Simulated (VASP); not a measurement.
# RbNaH2 (R-3m) in VASP: a series of runs, part 2 of 2

VASP 6.6.1. Earlier steps stand in the parts before.

### 4 Single point, PBE

Contents of INCAR:

```
  PREC = Accurate
  ENCUT = 500
  EDIFF = 1E-6
  ISMEAR = 0
  SIGMA = 0.01
  LREAL = F
  LASPH = T
  NELM = 120
  ALGO = Normal
  ISIF = 2
  LWAVE = F
  LCHARG = T
  GGA = PE
  LELF = T
  LVHAR = T
  NBANDS = 17
  GGA_COMPAT = F
```

Contents of KPOINTS:

```
regular mesh
0
Gamma
  6 6 6
```

Contents of POSCAR:

```
RbNaH2
1.0
    1.9158965936      1.1061434140      6.4172164572
   -1.9158965936      1.1061434140      6.4172164572
    0.0000000000     -2.2122868281      6.4172164572
Rb Na H
1 1 2
Direct
    0.0000000000      0.0000000000      0.0000000000
    0.5000000000      0.5000000000      0.5000000000
    0.2365363526      0.2365363526      0.2365363526
    0.7634636474      0.7634636474      0.7634636474
```

Potentials or basis: VASP PAW PBE potentials, release 64 (Rb_sv, Na_pv, H).

Launch:

```sh
$ cat potpaw_PBE.64/Rb_sv/POTCAR potpaw_PBE.64/Na_pv/POTCAR potpaw_PBE.64/H/POTCAR > POTCAR
$ mpirun -np 1 vasp_std > vasp.out
```

OUTCAR:

```text
PREC = Accurate
   ENCUT = 500
   EDIFF = 1E-6
   ISMEAR = 0
   LREAL = F
   LASPH = T
   NELM = 120
   ISIF = 2
   GGA = PE

 ion  position               nearest neighbor table
   1  0.000  0.000  0.000-   4 2.89   3 2.89   4 2.89   4 2.89   3 2.89   3 2.89   2 3.90   2 3.90
                             2 3.90   2 3.90   2 3.90   2 3.90
   2  0.500  0.500  0.500-   1 3.90   1 3.90   1 3.90   1 3.90   1 3.90   1 3.90
   3  0.237  0.237  0.237-   1 2.89   1 2.89   1 2.89
   4  0.763  0.763  0.763-   1 2.89   1 2.89   1 2.89

  LATTYP: Found a trigonal (rhomboedric) cell.
 ALAT       =     6.7878479703
 COS(alpha) =     0.8406654667

  Lattice vectors:

 A1 = (   1.9158965936,   1.1061434140,   6.4172164572)
 A2 = (  -1.9158965936,   1.1061434140,   6.4172164572)
 A3 = (   0.0000000000,  -2.2122868281,   6.4172164572)

Analysis of symmetry for initial positions (statically):
=====================================================================
 Subroutine PRICEL returns:
 Original cell was already a primitive cell.

 Routine SETGRP: Setting up the symmetry group for a
 trigonal (rhombohedral) supercell.

 Subroutine GETGRP returns: Found 12 space group operations
 (whereof 12 operations were pure point group operations)
 out of a pool of 12 trial point group operations.

The static configuration has the point symmetry D_3d.

Analysis of symmetry for dynamics (positions and initial velocities):
=====================================================================
 Subroutine PRICEL returns:
 Original cell was already a primitive cell.

 Routine SETGRP: Setting up the symmetry group for a
 trigonal (rhombohedral) supercell.

 Subroutine GETGRP returns: Found 12 space group operations
 (whereof 12 operations were pure point group operations)
 out of a pool of 12 trial point group operations.

The dynamic configuration has the point symmetry D_3d.

 Subroutine INISYM returns: Found 12 space group operations
[... 122 lines left out ...]
  volume/ion in A,a.u.               =      20.40       137.66
  Fermi-wavevector in a.u.,A,eV,Ry     =   0.989172  1.869264 13.312776  0.978461
  Thomas-Fermi vector in A             =   2.120752
   LORBIT       =      0    0 simple, 1 ext, 2 COOP (PROOUT), +10 PAW based schemes
   GGA     = PE    functional components
   LHFCALC =     F    Hartree Fock is set to
   AEXX    =    0.0000 exact exchange contribution
   IVDW    =     0    specifies the selected vdW correction
   LEPSILON=     F    determine dielectric tensor
   LRPA    =     F    only Hartree local field effects (RPA)
 non-spin polarized calculation
 Gauss-broadening in eV      SIGMA  =   0.01
  energy-cutoff  :      500.00
  volume of cell :       81.60
 maximum number of plane-waves:      2083
 NGX is ok and might be reduce to    50
   NGX = 25   NGY = 25   NGZ = 25

 number of electron      18.0000004 magnetization

 Free energy of the ion-electron system (eV)
  ---------------------------------------------------
  ext. energy  EPLUGINS =         0.00000000
  ---------------------------------------------------
  free energy    TOTEN  =        -9.46546960 eV

  energy without entropy =       -9.46546960  energy(sigma->0) =       -9.46546960

 E-fermi :  -0.9784     XC(G=0):  -7.3859

 val. band max:       -1.0289606526   @ k =   0.5000  -0.0000  -0.0000
 cond. band min:       1.9271272169   @ k =   0.5000   0.5000   0.0000
 fundamental gap:      2.9560878695
 Fermi energy:        -0.9783907572

 k-point     1 :       0.0000    0.0000    0.0000
  band No.  band energies     occupation
      1     -27.2268      2.00000
      2     -23.5992      2.00000
      3     -23.5347      2.00000
      4     -23.5347      2.00000
      5     -11.3479      2.00000
      6     -10.9842      2.00000
[... 457 lines left out ...]
      4     -23.5424      2.00000
      5     -11.7440      2.00000
      6     -11.2983      2.00000
[... 9 lines left out ...]
     16       8.5224      0.00000
     17       9.7458      0.00000

 [... further k-points ...]

------------------------ aborting loop because EDIFF is reached ----------------------------------------

  FORCE on cell =-STRESS in cart. coord.  units (eV):
  Direction    XX          YY          ZZ          XY          YZ          ZX
  --------------------------------------------------------------------------------------
  -------------------------------------------------------------------------------------
  Total       -0.0180551     -0.0180551     -0.0205200      0.0000000      0.0000000      0.0000000
  in kB       -0.3545101     -0.3545101     -0.4029083      0.0000000      0.0000000      0.0000000
  external PRESSURE =      -0.3706428 kB  Pullay stress =       0.0000000 kB

 VOLUME and BASIS-vectors are now :
 -----------------------------------------------------------------------------
  energy-cutoff  :      500.00
  volume of cell :       81.60
      direct lattice vectors                 reciprocal lattice vectors
     1.915896594  1.106143414  6.417216457     0.260974419  0.150673651  0.051943601
    -1.915896594  1.106143414  6.417216457    -0.260974419  0.150673651  0.051943601
     0.000000000 -2.212286828  6.417216457     0.000000000 -0.301347302  0.051943601

 POSITION                                       TOTAL-FORCE (eV/Angst)
 -----------------------------------------------------------------------------------
      0.00000      0.00000      0.00000         0.000000     -0.000000      0.000000
      0.00000     -0.00000      9.62582         0.000000     -0.000000      0.000000
      0.00000     -0.00000      4.55371         0.000000      0.000000     -0.001173
      0.00000     -0.00000     14.69793         0.000000     -0.000000      0.001173
 -----------------------------------------------------------------------------------
    total drift:                                0.000000      0.000000     -0.000000

  FREE ENERGIE OF THE ION-ELECTRON SYSTEM (eV)
  ---------------------------------------------------
  free  energy   TOTEN  =        -9.4654696008 eV

  energy  without entropy=       -9.4654696008  energy(sigma->0) =       -9.46546960
```

stdout:

```text
POSCAR found type information on POSCAR RbNaH
 POSCAR found :  3 types and       4 ions
 scaLAPACK will be used
 LDA part: xc-table for (Slater+PW92), standard interpolation
 POSCAR, INCAR and KPOINTS ok, starting setup
 FFT: planning ... GRIDC
 FFT: planning ... GRID_SOFT
 FFT: planning ... GRID
 WAVECAR not read
 entering main loop
```

Run time: 1.7 min. Hardware: 1 thread of Intel Xeon 8481C, shared host; peak memory 0.36 GiB.

Results:

| Property | Result |
| --- | --- |
| Free energy | -9.4655 eV |
| Pressure | 0.0 GPa |
| Band gap on the k mesh | 2.96 eV (least direct gap 3.17 eV) |

### 5 Single point, PBE+D3(BJ)

Contents of INCAR:

```
  PREC = Accurate
  ENCUT = 500
  EDIFF = 1E-6
  ISMEAR = 0
  SIGMA = 0.01
  LREAL = False
  LASPH = True
  NELM = 120
  ALGO = Normal
  ISIF = 2
  LWAVE = False
  LCHARG = False
  GGA = PE
  IVDW = 12
  NBANDS = 17
  GGA_COMPAT = False
```

Contents of KPOINTS:

```
Automatic mesh
0
Gamma
  6 6 6
```

Contents of POSCAR:

```
RbNaH2
1.0
    1.9159594817      1.1061797225      6.4182138371
   -1.9159594817      1.1061797225      6.4182138371
    0.0000000000     -2.2123594450      6.4182138371
Rb Na H
1 1 2
Direct
    0.0000000000      0.0000000000      0.0000000000
    0.5000000000      0.5000000000      0.5000000000
    0.2365910375      0.2365910375      0.2365910375
    0.7634089625      0.7634089625      0.7634089625
```

Launch:

```sh
$ cat potpaw_PBE.64/Rb_sv/POTCAR potpaw_PBE.64/Na_pv/POTCAR potpaw_PBE.64/H/POTCAR > POTCAR
$ mpirun -np 1 vasp_std > vasp.out
```

It took 86 s on 1 thread of Intel Xeon (Emerald Rapids), shared host; peak memory 0.37 GiB.

It converged, with:

| Item | Value |
| --- | --- |
| Free energy | -9.9725 eV |
| Pressure | -1.0 GPa |
| Largest force | 0.006 eV/Å |
| Band gap on the k mesh | 2.96 eV (least direct gap 3.17 eV) |
| Dispersion energy per atom | -0.127 eV |

Forces in eV/Å, atoms in the order of the input:
```
Rb   0.000  0.000  0.000
Na   0.000  0.000  0.000
H    0.000  0.000 -0.006
H    0.000  0.000  0.006
```

Levels at points of the mesh, in eV from the valence-band top:
```tsv
k point	band 5	band 6	band 7	band 8	band 9	band 10	band 11	band 12	band 13	band 14
(0.00, 0.00, 0.00)	-10.32	-9.95	-9.95	-2.58	-0.18	3.00	7.13	7.13	8.17	8.89
(0.50, 0.00, 0.00)	-10.82	-10.14	-10.12	-0.91	0.00	3.58	4.78	4.89	7.54	7.76
(0.50, 0.50, 0.00)	-10.82	-10.14	-10.12	-0.58	-0.35	2.96	5.30	5.72	7.61	7.99
(0.50, 0.50, 0.50)	-10.33	-9.95	-9.95	-1.80	-1.41	4.29	6.58	7.14	7.14	8.03
```

Caveat: three body term missing. A k mesh can miss the band edges.

### 6 Single point, PBE+D3(BJ)

This run uses another cell than the first one, of 19.20 Å³/atom.

Contents of INCAR:

```
  ALGO = Normal
  EDIFF = 1E-6
  ENCUT = 500
  GGA = PE
  GGA_COMPAT = False
  ISIF = 2
  ISMEAR = 0
  IVDW = 12
  LASPH = True
  LCHARG = False
  LREAL = False
  LWAVE = False
  NBANDS = 17
  NELM = 120
  PREC = Accurate
  SIGMA = 0.01
```

Contents of KPOINTS:

```
k-points
0
Gamma
  6 6 6
```

Contents of POSCAR:

```
RbNaH2
1.0
    1.8744122588      1.0821924222      6.3086644142
   -1.8744122588      1.0821924222      6.3086644142
    0.0000000000     -2.1643848444      6.3086644142
Rb Na H
1 1 2
Direct
    0.0000000000      0.0000000000      0.0000000000
    0.5000000000      0.5000000000      0.5000000000
    0.2357870960      0.2357870960      0.2357870960
    0.7642129040      0.7642129040      0.7642129040
```

Potentials or basis: VASP PAW PBE potentials, release 64 (Rb_sv, Na_pv, H).

Launch:

```sh
$ cat potpaw_PBE.64/Rb_sv/POTCAR potpaw_PBE.64/Na_pv/POTCAR potpaw_PBE.64/H/POTCAR > POTCAR
$ mpirun -np 1 vasp_std > vasp.out
```

Run time: 1.8 min. Hardware: 1 thread of Intel Xeon 8481C, shared host; peak memory 0.37 GiB.

Results (log left out):

```
Free energy                : -9.9885 eV
Pressure                   : -0.1 GPa
Band gap on the k mesh     : 2.95 eV (least direct gap 3.16 eV)
Dispersion energy per atom : -0.135 eV
```

Forces on the atoms (eV/Å):
```
Rb   0.000  0.000  0.000
Na   0.000  0.000  0.000
H    0.000  0.000 -0.002
H    0.000  0.000  0.002
```

Levels at points of the mesh, in eV from the valence-band top:
```
           k point  band 6  band 7  band 8  band 9  band 10  band 11  band 12  band 13
(0.00, 0.00, 0.00)   -9.92   -9.92   -2.74   -0.17     2.99     7.18     7.18     8.60
(0.50, 0.00, 0.00)  -10.14  -10.13   -1.00    0.00     3.55     4.89     4.94     7.68
(0.50, 0.50, 0.00)  -10.14  -10.13   -0.67   -0.38     2.95     5.49     5.72     7.67
(0.50, 0.50, 0.50)   -9.92   -9.92   -1.90   -1.48     4.28     6.87     7.19     7.19
```

Caveat: three body term missing.

### 7 Overview

```tsv
task	level	cell	cutoff (eV)	smearing	gap on the mesh (eV)	pressure (GPa)	largest force (eV/Å)
relaxation of cell and atoms	PBE	relaxed from a = 6.789 Å, angles 32.8°, 4 atoms, atomic positions A	500	gaussian 0.01 eV	2.96	0.0	-
single point	r2SCAN	a = 6.789 Å, angles 32.8°, 4 atoms, atomic positions A	550	gaussian 0.02 eV	3.42	-0.4	0.02
single point	PBE	a = 6.788 Å, angles 32.8°, 4 atoms, atomic positions B	500	gaussian 0.01 eV	2.96	0.0	-
single point	PBE+D3(BJ)	a = 6.789 Å, angles 32.8°, 4 atoms, atomic positions A	500	gaussian 0.01 eV	2.96	-1.0	0.01
single point	PBE+D3(BJ)	a = 6.670 Å, angles 32.6°, 4 atoms, atomic positions C	500	gaussian 0.01 eV	2.95	-0.1	-
```

Alike in all rows: potentials or basis VASP PAW PBE potentials, release 64 (Rb_sv, Na_pv, H); no spin polarisation; k mesh 6 × 6 × 6.

The pressure there spans -1.0 GPa (PBE+D3(BJ)) to 0.0 GPa (PBE); a positive pressure means that this level wants a larger cell, a negative one a smaller.

Caveats: three body term missing (at least some runs); the PAW data sets were made with another functional, which shifts forces and pressure a little (at least some runs).

Absolute energies hang on the potentials; compare differences alone.
